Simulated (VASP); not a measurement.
# ZnCu2SnSe4: formation energy of Te on the Se site, part 3 of 5

How easily does Te on the Se site form in ZnCu2SnSe4? The host is relaxed first, then a supercell is run with and without the defect. The start is a computed cell from the Materials Project.

VASP 6.6.1, plane waves and PAW; the level of theory is named at each step.

So far. Step 3 (Relax the host again, on a new basis): The start already met the threshold, so nothing moved. Step 4 (The perfect supercell): The host is treated as a metal, as its relaxation found a gap under 0.3 eV or none, and only the neutral defect is run.

## 5. Reference Te

This step: PBEsol; plane waves and PAW (Te) (VASP 6.6.1).

System of this step: Te. Symmetry: P3_121, No. 152, trigonal system. The conventional cell has a = 4.601 Å, b = 4.601 Å, c = 5.900 Å, α = 90.00°, β = 90.00°, γ = 120.00°. Nearest to Te lie 2 Te at 2.84 Å.

The reference for Te is its crystal, relaxed at the cutoff of the large cell.

INCAR reads:

```
SYSTEM = Te
PREC = Normal
ENCUT = 300
EDIFF = 1E-05
NELM = 120
ISMEAR = 0
SIGMA = 0.1
LREAL = Auto
ALGO = Fast
GGA = PS
NBANDS = 15
LORBIT = 11
LWAVE = .FALSE.
LCHARG = .FALSE.
KPAR = 4
LASPH = .TRUE.
IBRION = 2
NSW = 25
ISIF = 3
EDIFFG = -0.02
POTIM = 0.4
```

POSCAR reads:

```
Te
1.0
    4.6013525159      0.0000000000      0.0000000000
   -2.3006762580      3.9848881706      0.0000000000
    0.0000000000      0.0000000000      5.9000620010
Te
3
Direct
    0.2566971700      0.0000000000      0.3333333300
    0.0000000000      0.2566971700      0.6666666700
    0.7433028300      0.7433028300      0.0000000000
```

KPOINTS reads:

```
Automatic mesh
0
Gamma
7 7 5
0 0 0
```

Potentials, in the order of the species: Te (PBE family, release 64).

Started as:

```
> mpirun -np 4 vasp_std
```

What it wrote:

```text
[banner, memory and clock lines left out]
running    4 mpi-ranks, on    1 nodes
 distrk:  each k-point on    1 cores,    4 groups
 distr:  one band on    1 cores,    1 groups

 POSCAR found type information on POSCAR Te
 POSCAR found :  1 types and       3 ions
|                                                                             |
|               ----> ADVICE to this user running VASP <----                  |
|                                                                             |
|     You have a (more or less) 'small supercell' and for smaller cells       |
|     it is recommended to use the reciprocal-space projection scheme!        |
|     The real-space optimization is not efficient for small cells and it     |
|     is also less accurate ...                                               |
|     Therefore, set LREAL=.FALSE. in the INCAR file.                         |
|                                                                             |

 [... a notice as in an earlier step ...]

 LDA part: xc-table for (Slater+PW92), standard interpolation
 POSCAR, INCAR and KPOINTS ok, starting setup
 FFT: planning ... GRIDC
 FFT: planning ... GRID_SOFT
 FFT: planning ... GRID
 WAVECAR not read
 entering main loop
       N       E                     dE             d eps       ncg     rms          rms(c)
DAV:   1     0.541769091529E+02    0.54177E+02   -0.46638E+03   960   0.608E+02
DAV:   2    -0.709338431919E+01   -0.61270E+02   -0.58588E+02  1304   0.118E+02
DAV:   3    -0.104439613334E+02   -0.33506E+01   -0.33413E+01  1156   0.318E+01
DAV:   4    -0.105103085331E+02   -0.66347E-01   -0.66344E-01  1499   0.523E+00
DAV:   5    -0.105106299418E+02   -0.32141E-03   -0.32141E-03  1191   0.303E-01    0.118E+01
RMM:   6    -0.104773049745E+02    0.33325E-01   -0.19161E-02   960   0.711E-01    0.730E+00
RMM:   7    -0.104652849251E+02    0.12020E-01   -0.41490E-02   960   0.119E+00    0.207E-01
RMM:   8    -0.104647493390E+02    0.53559E-03   -0.64893E-03   960   0.555E-01    0.604E-02
RMM:   9    -0.104648116612E+02   -0.62322E-04   -0.83270E-04   975   0.239E-01    0.555E-02
RMM:  10    -0.104648131343E+02   -0.14732E-05   -0.13231E-04   959   0.974E-02    0.169E-02
RMM:  11    -0.104648176807E+02   -0.45463E-05   -0.43498E-05   810   0.514E-02
   1 F= -.10464818E+02 E0= -.10464818E+02  d E =-.104648E+02
 curvature:   0.00 expect dE= 0.000E+00 dE for cont linesearch  0.000E+00
 trial: gam= 0.00000 g(F)=  0.387E-02 g(S)=  0.431E-01 ort = 0.000E+00 (trialstep = 0.100E+01)
 search vector abs. value=  0.469E-01
 bond charge predicted
       N       E                     dE             d eps       ncg     rms          rms(c)
DAV:   1    -0.105658113167E+02   -0.10100E+00   -0.17042E+00   988   0.586E+00    0.136E+00
RMM:   2    -0.105151881808E+02    0.50623E-01   -0.64426E-02   960   0.141E+00    0.697E-01
RMM:   3    -0.104931702813E+02    0.22018E-01   -0.55061E-02   960   0.110E+00    0.505E-01
RMM:   4    -0.104934972859E+02   -0.32700E-03   -0.45719E-03   960   0.428E-01    0.508E-01
RMM:   5    -0.104935606773E+02   -0.63391E-04   -0.59602E-04   961   0.165E-01    0.519E-01
RMM:   6    -0.104939019592E+02   -0.34128E-03   -0.13318E-03   964   0.171E-01    0.681E-01
RMM:   7    -0.105055808744E+02   -0.11679E-01   -0.46052E-02  1330   0.942E-01    0.244E+00
RMM:   8    -0.104962151499E+02    0.93657E-02   -0.93069E-03  1201   0.456E-01    0.134E+00
RMM:   9    -0.104935204230E+02    0.26947E-02   -0.53877E-03  1117   0.319E-01    0.335E-01
RMM:  10    -0.104935483073E+02   -0.27884E-04   -0.17793E-04   954   0.832E-02    0.289E-01
RMM:  11    -0.104934607097E+02    0.87598E-04   -0.17421E-04   960   0.623E-02    0.135E-01
RMM:  12    -0.104934501682E+02    0.10542E-04   -0.14305E-04   960   0.564E-02    0.289E-02
RMM:  13    -0.104934490849E+02    0.10832E-05   -0.13039E-05   616   0.259E-02
   2 F= -.10493449E+02 E0= -.10493449E+02  d E =-.286314E-01
[... from here on, the cycles between the ionic steps are left out ...]
   3 F= -.10494497E+02 E0= -.10494497E+02  d E =-.296790E-01
   4 F= -.10521514E+02 E0= -.10521514E+02  d E =-.270170E-01
   5 F= -.10560655E+02 E0= -.10560654E+02  d E =-.661581E-01
   6 F= -.10548280E+02 E0= -.10548271E+02  d E =-.537828E-01
   7 F= -.10570605E+02 E0= -.10570602E+02  d E =-.761078E-01
   8 F= -.10567846E+02 E0= -.10567844E+02  d E =0.275834E-02
   9 F= -.10577491E+02 E0= -.10577488E+02  d E =-.688622E-02
  10 F= -.10577494E+02 E0= -.10577491E+02  d E =-.688929E-02
  11 F= -.10575819E+02 E0= -.10575817E+02  d E =-.521452E-02
  12 F= -.10577494E+02 E0= -.10577491E+02  d E =-.688904E-02
  13 F= -.10578020E+02 E0= -.10578017E+02  d E =-.526448E-03
 ZBRENT: can't locate minimum, use default step
 trial-energy change:   -0.000526  1 .order   -0.000524   -0.000575   -0.000473
 step:   5.9016(harm=  8.2988)  dis= 0.01269  next Energy=   -10.579112 (dE=-0.162E-02)
 bond charge predicted
       N       E                     dE             d eps       ncg     rms          rms(c)
DAV:   1    -0.105792846876E+02   -0.12629E-02   -0.13966E-01   960   0.193E+00    0.182E-01
RMM:   2    -0.105791737367E+02    0.11095E-03   -0.50907E-03   960   0.447E-01    0.836E-02
RMM:   3    -0.105789325333E+02    0.24120E-03   -0.75786E-04   960   0.188E-01    0.519E-02
RMM:   4    -0.105789145692E+02    0.17964E-04   -0.15112E-04   960   0.844E-02    0.453E-02
RMM:   5    -0.105789160424E+02   -0.14732E-05   -0.22453E-05   699   0.360E-02
  14 F= -.10578916E+02 E0= -.10578909E+02  d E =-.142249E-02
 curvature:  -3.60 expect dE=-0.849E-04 dE for cont linesearch -0.513E-04
 trial: gam=-0.13672 g(F)=  0.174E-04 g(S)=  0.621E-05 ort = 0.742E-04 (trialstep = 0.236E+01)
 search vector abs. value=  0.105E-04
 reached required accuracy - stopping structural energy minimisation
```

The job ended after 21 s (4 MPI ranks of Intel Xeon 6975P-C (Granite Rapids), shared host; peak memory 0.64 GiB; 72 s of CPU time).

From OUTCAR (step 5):

```text
   k-points           NKPTS =     32   k-points in BZ     NKDIM =     32   number of bands    NBANDS=     15

   ENCUT  =  300.0 eV  22.05 Ry    4.70 a.u.   6.50  6.50  8.33*2*pi/ulx,y,z

   NELECT =      18.0000    total number of electrons

 E-fermi :   6.6032

 k-point     1 :       0.0000    0.0000    0.0000
  band No.  band energies     occupation
    ...
      5       3.9313      2.00000
      6       3.9313      2.00000
      7       4.7553      2.00000
      8       4.7553      2.00000
      9       5.4087      2.00000
     10       7.5385      0.00000
     11       7.5385      0.00000
     12       8.2060      0.00000
     13      11.3438      0.00000
     14      11.3439      0.00000
    ...

  Total        0.0002390      0.0002390      0.0219758     -0.0000000      0.0000000      0.0000000
  in kB        0.0039758      0.0039758      0.3655335     -0.0000000      0.0000000      0.0000000
  external PRESSURE =       0.1244950 kB  Pullay stress =       0.0000000 kB

 POSITION                                       TOTAL-FORCE (eV/Angst)
 -----------------------------------------------------------------------------------
      1.22782      0.00000      1.98243         0.012249      0.000000      0.000000
      3.71062      1.06333      3.96487        -0.006125      0.010608     -0.000000
      1.54835      2.68182      0.00000        -0.006125     -0.010608     -0.000000
 -----------------------------------------------------------------------------------
    total drift:                                0.000006      0.000002      0.000000

  FREE ENERGIE OF THE ION-ELECTRON SYSTEM (eV)
  ---------------------------------------------------
  free  energy   TOTEN  =       -10.5789160424 eV

  energy  without entropy=      -10.5789010753  energy(sigma->0) =      -10.57890856

[... 1 part as in an earlier step ...]

[... 15 further parts left out ...]
```

CONTCAR:

```
Te
   1.00000000000000
     4.3245278385285779    0.0000000000034506    0.0000000000000001
    -2.1622639193082924    3.7451509675888421   -0.0000000000000000
     0.0000000000000000   -0.0000000000000000    5.9472981580449238
  Te
     3
Direct
     0.2839209161879583    0.0000000000000021    0.3333333300000021
     0.9999999999999987    0.2839209161879515    0.6666666699999979
     0.7160790838120430    0.7160790838120462    0.0000000000000000
```

After so large a change of volume the plane waves of the start cell no longer fit, so the final stress carries a basis-set error. The run keeps the 6 symmetry operations of its start, so it cannot find a distortion of lower symmetry.

Step by step:

| step | energy less that of the first step (eV) | largest force (eV/Å) | pressure (GPa) | volume (Å³) |
| --- | --- | --- | --- | --- |
| 1 | 0.0000 | 0.1829 | -1.55 | 108.18 |
| 2 | -0.0286 | 0.3854 | 0.01 | 103.86 |
| 3 | -0.0297 | 0.4318 | 0.44 | 102.87 |
| 4 | -0.0567 | 0.3561 | 0.41 | 101.28 |
| 5 | -0.0958 | 0.2151 | 0.62 | 97.89 |
| 6 | -0.0835 | 0.0287 | 2.24 | 91.19 |
| 7 | -0.1058 | 0.1481 | 1.03 | 95.30 |
| 8 | -0.1030 | 0.0505 | -1.32 | 98.98 |
| 9 | -0.1127 | 0.0521 | -0.10 | 96.96 |
| 10 | -0.1127 | 0.0541 | -0.12 | 96.93 |
| 11 | -0.1110 | 0.1009 | 0.46 | 96.12 |
| 12 | -0.1127 | 0.0569 | -0.04 | 96.88 |
| 13 | -0.1132 | 0.0470 | -0.03 | 96.74 |
| 14 | -0.1141 | 0.0122 | 0.01 | 96.32 |

| conventional cell, symmetrised | before | after | change |
| --- | --- | --- | --- |
| a (Å) | 4.601 | 4.325 | -6.0 % |
| b (Å) | 4.601 | 4.325 | -6.0 % |
| c (Å) | 5.900 | 5.947 | +0.8 % |
| volume (Å³/atom) | 36.06 | 32.11 | -11.0 % |

The atoms that moved most (Å, as changes of fractional coordinates times the final cell):

| atom | dx | dy | dz | length |
| --- | --- | --- | --- | --- |
| Te2 | -0.059 | 0.102 | 0.000 | 0.118 |
| Te3 | -0.059 | -0.102 | 0.000 | 0.118 |
| Te1 | 0.118 | 0.000 | 0.000 | 0.118 |

The relaxed structure:

```xyz
3
Lattice="4.3245 0.0000 0.0000 -2.1623 3.7452 0.0000 0.0000 0.0000 5.9473" Properties=species:S:1:pos:R:3 pbc="T T T"
Te    1.2278    0.0000    1.9824
Te   -0.6139    1.0633    3.9649
Te    1.5484    2.6818    0.0000
```

Numbers from this step:

```yaml
electronic_cycles: 100
electrons: 18
free_energy_toten: -10.58 eV
fermi_energy: 6.603 eV
gap_on_the_k_mesh: 0.4481 eV
least_direct_gap_on_the_k_mesh: 0.6182 eV
```

The run ended after 14 ionic steps, 0.114 eV below its first step, once forces and stress met EDIFFG = -0.02.

Energy at zero smearing: -10.57891 eV.

(Continued in part 4 of 5.)

[Lines on the potential files, build, host, timing and source positions are cut from VASP's logs without a mark.]

[Logs are printed without paths, hosts, clocks, repeated set-up lines and the standing remarks that a program may print on its own settings, such as how far it seeks lower states.]

[Hosts, paths, dates, database ids (printed as entryN), source tags and the programs' standing remarks are cut or masked in the printed files.]

[In band tables of VASP the shares of atoms and orbitals are scaled to a sum of 1 inside the atoms' spheres.]

[Runs that stopped without an error message from VASP are left out.]
